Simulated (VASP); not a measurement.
# Ba2Fe2S2OF2 (I4/mmm) in VASP: electric field gradients with PBEsol+U

Aim: the electric field gradients of Ba2Fe2S2OF2 with PBEsol+U.

Program: VASP 6.6.1. These are calculated values, not measurements. Logs are shortened: lines on timing, memory, paths and dates and some standing lists are left out, and cuts for length are marked.

## 1. The cell of the first run

It takes space group I4/mmm (No. 139, tetragonal). Conventional cell: a = 4.124 Å, b = 4.124 Å, c = 19.088 Å, α = 90.00°, β = 90.00°, γ = 90.00°. Ba (site symmetry 4mm) has 4 F at 2.60 Å and 1 O at 3.18 Å and 4 S at 3.29 Å within 3.4 Å. Within 2.7 Å of Fe (site symmetry mmm) lie 2 O at 2.06 Å and 4 S at 2.65 Å. S (site symmetry 4mm) has 4 Fe at 2.65 Å and 4 Ba at 3.29 Å and 1 S at 3.32 Å and 4 O at 3.36 Å within 3.5 Å. Within 3.4 Å of F (site symmetry -4m2) lie 4 Ba at 2.60 Å and 4 F at 2.92 Å. Within 2.7 Å of O (site symmetry 4/mmm) lie 4 Fe at 2.06 Å.

## 2. Electric field gradients, PBEsol+U, collinear spin, antiferromagnetic start

INCAR reads:

```
SYSTEM = Ba2Fe2S2OF2
PREC     = Accurate       ! precision mode
ENCUT    = 520            ! plane-wave cutoff, eV
EDIFF    = 1E-8           ! SCF threshold, eV
ISMEAR   = -1             ! smearing method
SIGMA    = 0.02           ! smearing width, eV
LREAL    = .FALSE.        ! projectors in reciprocal space
LASPH    = .TRUE.         ! aspherical terms in the spheres
NELM     = 150            ! most SCF steps
ALGO     = Normal         ! electronic algorithm
ISIF     = 2              ! what is computed and relaxed
LWAVE    = .FALSE.        ! write WAVECAR
LCHARG   = .FALSE.        ! write CHGCAR
ISPIN    = 2              ! spin polarisation
MAGMOM   = 0 0 -3.3 3.3 0 0 0 0 0 ! initial moments
LORBIT   = 11             ! projections on sites
LMAXMIX  = 4              ! l up to which the mixer works
LDAU     = .TRUE.         ! DFT+U
LDAUTYPE = 2            
LDAUL    = -1 2 -1 -1 -1  ! shell
LDAUU    = 0 4 0 0 0      ! U, eV
LDAUJ    = 0 0 0 0 0    
LDAUPRINT= 1            
GGA      = PS             ! functional
LEFG     = .TRUE.       
NBANDS   = 48             ! bands
KPAR     = 4
```

KPOINTS reads:

```
Automatic mesh
0
G
  7 7 7
  0 0 0
```

POSCAR reads:

```
Ba2Fe2S2OF2
1.0
   -2.0618850000      2.0618850000      9.5442500000
    2.0618850000     -2.0618850000      9.5442500000
    2.0618850000      2.0618850000     -9.5442500000
Ba Fe S F O
2 2 2 2 1
Direct
    0.3333865510      0.3333865510      0.0000000000
    0.6666134490      0.6666134490      0.0000000000
    0.5000000000      0.0000000000      0.5000000000
    0.0000000000      0.5000000000      0.5000000000
    0.9129744316      0.9129744316      0.0000000000
    0.0870255684      0.0870255684      0.0000000000
    0.7500000000      0.2500000000      0.5000000000
    0.2500000000      0.7500000000      0.5000000000
    0.5000000000      0.5000000000      0.0000000000
```

Potentials or basis: VASP PAW PBE potentials, release 64 (Ba_sv, Fe, S, F, O).

On the command line:

```bash
cat potpaw_PBE.64/Ba_sv/POTCAR potpaw_PBE.64/Fe/POTCAR potpaw_PBE.64/S/POTCAR potpaw_PBE.64/F/POTCAR potpaw_PBE.64/O/POTCAR > POTCAR
mpirun -np 4 vasp_std > vasp.out
```

OUTCAR:

```text
SYSTEM = Ba2Fe2S2OF2
   PREC = Accurate
   ENCUT = 520
   EDIFF = 1E-8
   ISMEAR = -1
   LREAL = .FALSE.
   LASPH = .TRUE.
   NELM = 150
   ISIF = 2
   ISPIN = 2
   LORBIT = 11
   GGA = PS

 ion  position               nearest neighbor table
   1  0.333  0.333  0.000-   7 2.60   8 2.60   8 2.60   7 2.60   9 3.18   5 3.29   5 3.29   5 3.29
                             5 3.29   4 3.79   4 3.79   3 3.79   3 3.79   2 4.32   2 4.32   2 4.32
   2  0.667  0.667  0.000-   8 2.60   7 2.60   7 2.60   8 2.60   9 3.18   6 3.29   6 3.29   6 3.29
                             6 3.29   3 3.79   3 3.79   4 3.79   4 3.79   1 4.32   1 4.32   1 4.32
   3  0.500  0.000  0.500-   9 2.06   9 2.06   6 2.65   6 2.65   5 2.65   5 2.65   4 2.92   4 2.92
                             4 2.92   4 2.92   2 3.79   2 3.79   1 3.79   1 3.79
   4  0.000  0.500  0.500-   9 2.06   9 2.06   6 2.65   6 2.65   5 2.65   5 2.65   3 2.92   3 2.92
                             3 2.92   3 2.92   2 3.79   1 3.79   1 3.79   2 3.79
   5  0.913  0.913  0.000-   3 2.65   4 2.65   3 2.65   4 2.65   1 3.29   1 3.29   1 3.29   1 3.29

   6  0.087  0.087  0.000-   3 2.65   4 2.65   4 2.65   3 2.65   2 3.29   2 3.29   2 3.29   2 3.29

   7  0.750  0.250  0.500-   1 2.60   2 2.60   1 2.60   2 2.60
   8  0.250  0.750  0.500-   1 2.60   2 2.60   1 2.60   2 2.60
   9  0.500  0.500  0.000-   3 2.06   4 2.06   3 2.06   4 2.06   1 3.18   2 3.18

  LATTYP: Found a body centered tetragonal cell.
 ALAT       =     4.1237700000
 C/A-ratio  =     4.6288954040

  Lattice vectors:

 A1 = (  -2.0618850000,   2.0618850000,   9.5442500000)
 A2 = (   2.0618850000,  -2.0618850000,   9.5442500000)
 A3 = (   2.0618850000,   2.0618850000,  -9.5442500000)

Analysis of symmetry for initial positions (statically):
=====================================================================
 Subroutine PRICEL returns:
 Original cell was already a primitive cell.

 Routine SETGRP: Setting up the symmetry group for a
 body centered tetragonal supercell.

 Subroutine GETGRP returns: Found 16 space group operations
 (whereof 16 operations were pure point group operations)
 out of a pool of 16 trial point group operations.

The static configuration has the point symmetry D_4h.

Analysis of symmetry for dynamics (positions and initial velocities):
=====================================================================
 Subroutine PRICEL returns:
 Original cell was already a primitive cell.

 Routine SETGRP: Setting up the symmetry group for a
 body centered tetragonal supercell.

 Subroutine GETGRP returns: Found 16 space group operations
 (whereof 16 operations were pure point group operations)
 out of a pool of 16 trial point group operations.

The dynamic configuration has the point symmetry D_4h.

Analysis of structural, dynamic, and magnetic symmetry:
=====================================================================
 Subroutine PRICEL returns:
 Original cell was already a primitive cell.

 Routine SETGRP: Setting up the symmetry group for a
 body centered tetragonal supercell.

 Subroutine GETGRP returns: Found 16 space group operations
 (whereof 16 operations were pure point group operations)
 out of a pool of 16 trial point group operations.

The overall configuration has the point symmetry D_4h.

 Subroutine INISYM returns: Found 16 space group operations
 (whereof 16 operations are pure point group operations),
 and found     1 'primitive' translations

----------------------------------------------------------------------------------------

                                     Primitive cell

  volume of cell :     162.3045

  direct lattice vectors                    reciprocal lattice vectors
    -2.061885000  2.061885000  9.544250000     0.000000000  0.242496550  0.052387563
     2.061885000 -2.061885000  9.544250000     0.242496550  0.000000000  0.052387563
     2.061885000  2.061885000 -9.544250000     0.242496550  0.242496550  0.000000000

  length of vectors
     9.979751879  9.979751879  9.979751879     0.248090777  0.248090777  0.342941911

  position of ions in fractional coordinates (direct lattice)
     0.333386551  0.333386551  0.000000000
     0.666613449  0.666613449  0.000000000
     0.500000000  0.000000000  0.500000000
     0.000000000  0.500000000  0.500000000
     0.912974432  0.912974432  0.000000000
[... 211 lines left out ...]
 cond. band min:       5.3151146216   @ k =  -0.1429   0.4286   0.1429
 fundamental gap:      2.4797113038
 Fermi energy:         3.3219036832

 spin component 1

 k-point     1 :       0.0000    0.0000    0.0000
  band No.  band energies     occupation
      1     -23.4140      1.00000
      2     -23.1878      1.00000
      3     -19.4912      1.00000
      4     -19.3549      1.00000
      5     -15.0776      1.00000
      6      -9.2223      1.00000
[... 2345 lines left out ...]
     45       9.4538      0.00000
     46       9.6990      0.00000

 [... further k-points ...]

 [bands above 46 left out]

------------------------ aborting loop because EDIFF is reached ----------------------------------------

  FORCE on cell =-STRESS in cart. coord.  units (eV):
  Direction    XX          YY          ZZ          XY          YZ          ZX
  --------------------------------------------------------------------------------------
  -------------------------------------------------------------------------------------
  Total       -1.1266093     -1.1266093     -0.7766895      0.0000000      0.0000000      0.0000000
  in kB      -11.1212408    -11.1212408     -7.6670335      0.0000000      0.0000000      0.0000000
  external PRESSURE =      -9.9698384 kB  Pullay stress =       0.0000000 kB

 VOLUME and BASIS-vectors are now :
 -----------------------------------------------------------------------------
  energy-cutoff  :      520.00
  volume of cell :      162.30
      direct lattice vectors                 reciprocal lattice vectors
    -2.061885000  2.061885000  9.544250000     0.000000000  0.242496550  0.052387563
     2.061885000 -2.061885000  9.544250000     0.242496550  0.000000000  0.052387563
     2.061885000  2.061885000 -9.544250000     0.242496550  0.242496550  0.000000000

 POSITION                                       TOTAL-FORCE (eV/Angst)
 -----------------------------------------------------------------------------------
      0.00000      0.00000      6.36385         0.000000      0.000000      0.164535
      0.00000      0.00000     12.72465        -0.000000     -0.000000     -0.164535
      0.00000      2.06189      0.00000        -0.000000     -0.000000     -0.000000
      2.06189      0.00000      0.00000        -0.000000     -0.000000     -0.000000
      0.00000      0.00000     17.42731        -0.000000     -0.000000      0.117457
      0.00000      0.00000      1.66119         0.000000      0.000000     -0.117457
      0.00000      2.06189      4.77212        -0.000000     -0.000000     -0.000000
      2.06189      0.00000      4.77212        -0.000000     -0.000000     -0.000000
      0.00000      0.00000      9.54425        -0.000000     -0.000000     -0.000000
 -----------------------------------------------------------------------------------
    total drift:                                0.000000      0.000000     -0.000000

  FREE ENERGIE OF THE ION-ELECTRON SYSTEM (eV)
  ---------------------------------------------------
  free  energy   TOTEN  =       -55.0779148885 eV

  energy  without entropy=      -55.0779148885  energy(sigma->0) =      -55.07791489

 Electric field gradients (V/A^2)
---------------------------------------------------------------------
 ion       V_xx      V_yy      V_zz      V_xy      V_xz      V_yz
---------------------------------------------------------------------
   1      14.333    14.333   -28.667    -0.000    -0.000    -0.000
   2      14.333    14.333   -28.667    -0.000    -0.000    -0.000
   3     141.285   -56.356   -84.929     0.000     0.000     0.000
   4     -56.356   141.285   -84.929     0.000     0.000     0.000
   5      11.385    11.385   -22.770    -0.000    -0.000    -0.000
   6      11.385    11.385   -22.770    -0.000    -0.000    -0.000
   7      -7.066    -7.066    14.131     0.002     0.001     0.001
   8      -7.066    -7.066    14.131     0.002     0.001     0.001
   9      22.230    22.230   -44.459     0.001     0.001     0.001
---------------------------------------------------------------------

 Electric field gradients after diagonalization (V/A^2)
 (convention: |V_zz| > |V_xx| > |V_yy|)
----------------------------------------------------------------------
 ion       V_xx      V_yy      V_zz     asymmetry (V_yy - V_xx)/ V_zz
----------------------------------------------------------------------
   1      14.334    14.333   -28.667       0.000
   2      14.334    14.333   -28.667       0.000
   3     -84.929   -56.356   141.285       0.202
   4     -84.929   -56.356   141.285       0.202
   5      11.385    11.385   -22.770       0.000
   6      11.385    11.385   -22.770       0.000
   7      -7.068    -7.064    14.131       0.000
   8      -7.068    -7.064    14.131       0.000
   9      22.231    22.228   -44.459       0.000
----------------------------------------------------------------------

           NMR quadrupolar parameters

 Cq : quadrupolar parameter    Cq=e*Q*V_zz/h
 eta: asymmetry parameters     (V_yy - V_xx)/ V_zz
 Q  : nuclear electric quadrupole moment in mb (millibarn)
----------------------------------------------------------------------
 ion       Cq(MHz)       eta       Q (mb)
----------------------------------------------------------------------
   1      -0.069       0.000       1.000
   2      -0.069       0.000       1.000
   3       0.342       0.202       1.000
   4       0.342       0.202       1.000
   5      -0.055       0.000       1.000
   6      -0.055       0.000       1.000
   7       0.034       0.000       1.000
   8       0.034       0.000       1.000
   9      -0.108       0.000       1.000
----------------------------------------------------------------------

 total charge

# of ion       s       p       d       tot
------------------------------------------
    1        2.000   5.619   0.282   7.901
    2        2.000   5.619   0.282   7.901
    3        0.311   0.358   6.080   6.749
    4        0.311   0.358   6.080   6.749
    5        1.316   2.399   0.000   3.715
    6        1.316   2.399   0.000   3.715
    7        1.735   4.356   0.000   6.091
    8        1.735   4.356   0.000   6.091
    9        1.550   3.440   0.000   4.989
--------------------------------------------------
tot         12.272  28.904  12.723  53.900

 magnetization (x)

# of ion       s       p       d       tot
------------------------------------------
    1        0.000   0.000   0.000   0.000
    2        0.000   0.000   0.000   0.000
    3       -0.027  -0.025  -3.598  -3.650
    4        0.027   0.025   3.598   3.650
    5        0.000   0.000   0.000   0.000
    6        0.000   0.000   0.000   0.000
    7        0.000   0.000   0.000   0.000
    8        0.000   0.000   0.000   0.000
    9        0.000   0.000   0.000   0.000
--------------------------------------------------
tot          0.000   0.000   0.000   0.000
```

It took 16 min on 4 MPI ranks of Intel Xeon Platinum 8488C (Sapphire Rapids), shared host; peak memory 1.7 GiB.

Results:

- Free energy: -55.0779 eV
- Pressure: -1.0 GPa
- Largest force: 0.165 eV/Å
- Band gap on the k mesh: 2.48 eV (least direct gap 2.58 eV)
- Net moment: 0.00 μB per cell
- Site moments: Ba +0.00; Fe -3.65, +3.65; S +0.00; F +0.00; O +0.00 μB
- Largest electric field gradient by atom: Ba -28.7; Fe +141.3; S -22.8; F +14.1; O -44.5 V/Å²
- Valence electrons inside the program's atomic spheres: Ba 7.90; Fe 6.75; S 3.71; F 6.09; O 4.99

Forces in eV/Å, atoms in the order of the input:
```
Ba   0.000  0.000  0.165
Ba   0.000  0.000 -0.165
Fe   0.000  0.000  0.000
Fe   0.000  0.000  0.000
S    0.000  0.000  0.117
S    0.000  0.000 -0.117
F    0.000  0.000  0.000
F    0.000  0.000  0.000
O    0.000  0.000  0.000
```

Electric field gradients, principal values (V/Å²):
| atom | least | middle | greatest (by size) |
| --- | --- | --- | --- |
| 1 Ba | 14.333 | 14.334 | -28.667 |
| 2 Ba | 14.333 | 14.334 | -28.667 |
| 3 Fe | -56.356 | -84.929 | 141.285 |
| 4 Fe | -56.356 | -84.929 | 141.285 |
| 5 S | 11.385 | 11.385 | -22.770 |
| 6 S | 11.385 | 11.385 | -22.770 |
| 7 F | -7.064 | -7.068 | 14.131 |
| 8 F | -7.064 | -7.068 | 14.131 |
| 9 O | 22.228 | 22.231 | -44.459 |

Eigenvalues of the final occupation matrices:
```
    site  spin  trace               eigenvalues
site 3 d     1   1.25  0.04 0.04 0.10 0.16 0.91
site 3 d     2   4.85  0.94 0.96 0.97 0.98 1.01
site 4 d     1   4.85  0.94 0.96 0.97 0.98 1.01
site 4 d     2   1.25  0.04 0.04 0.10 0.16 0.91
```

Caveat: without QUAD_EFG the Cq values of the log hold for a quadrupole moment of 1 mb, not for the nuclei; the PAW data sets were made with another functional, which shifts forces and pressure a little; spin-orbit coupling is left out, which moves the levels of the heavy elements. The state reached can hang on the start; a lower one may exist.
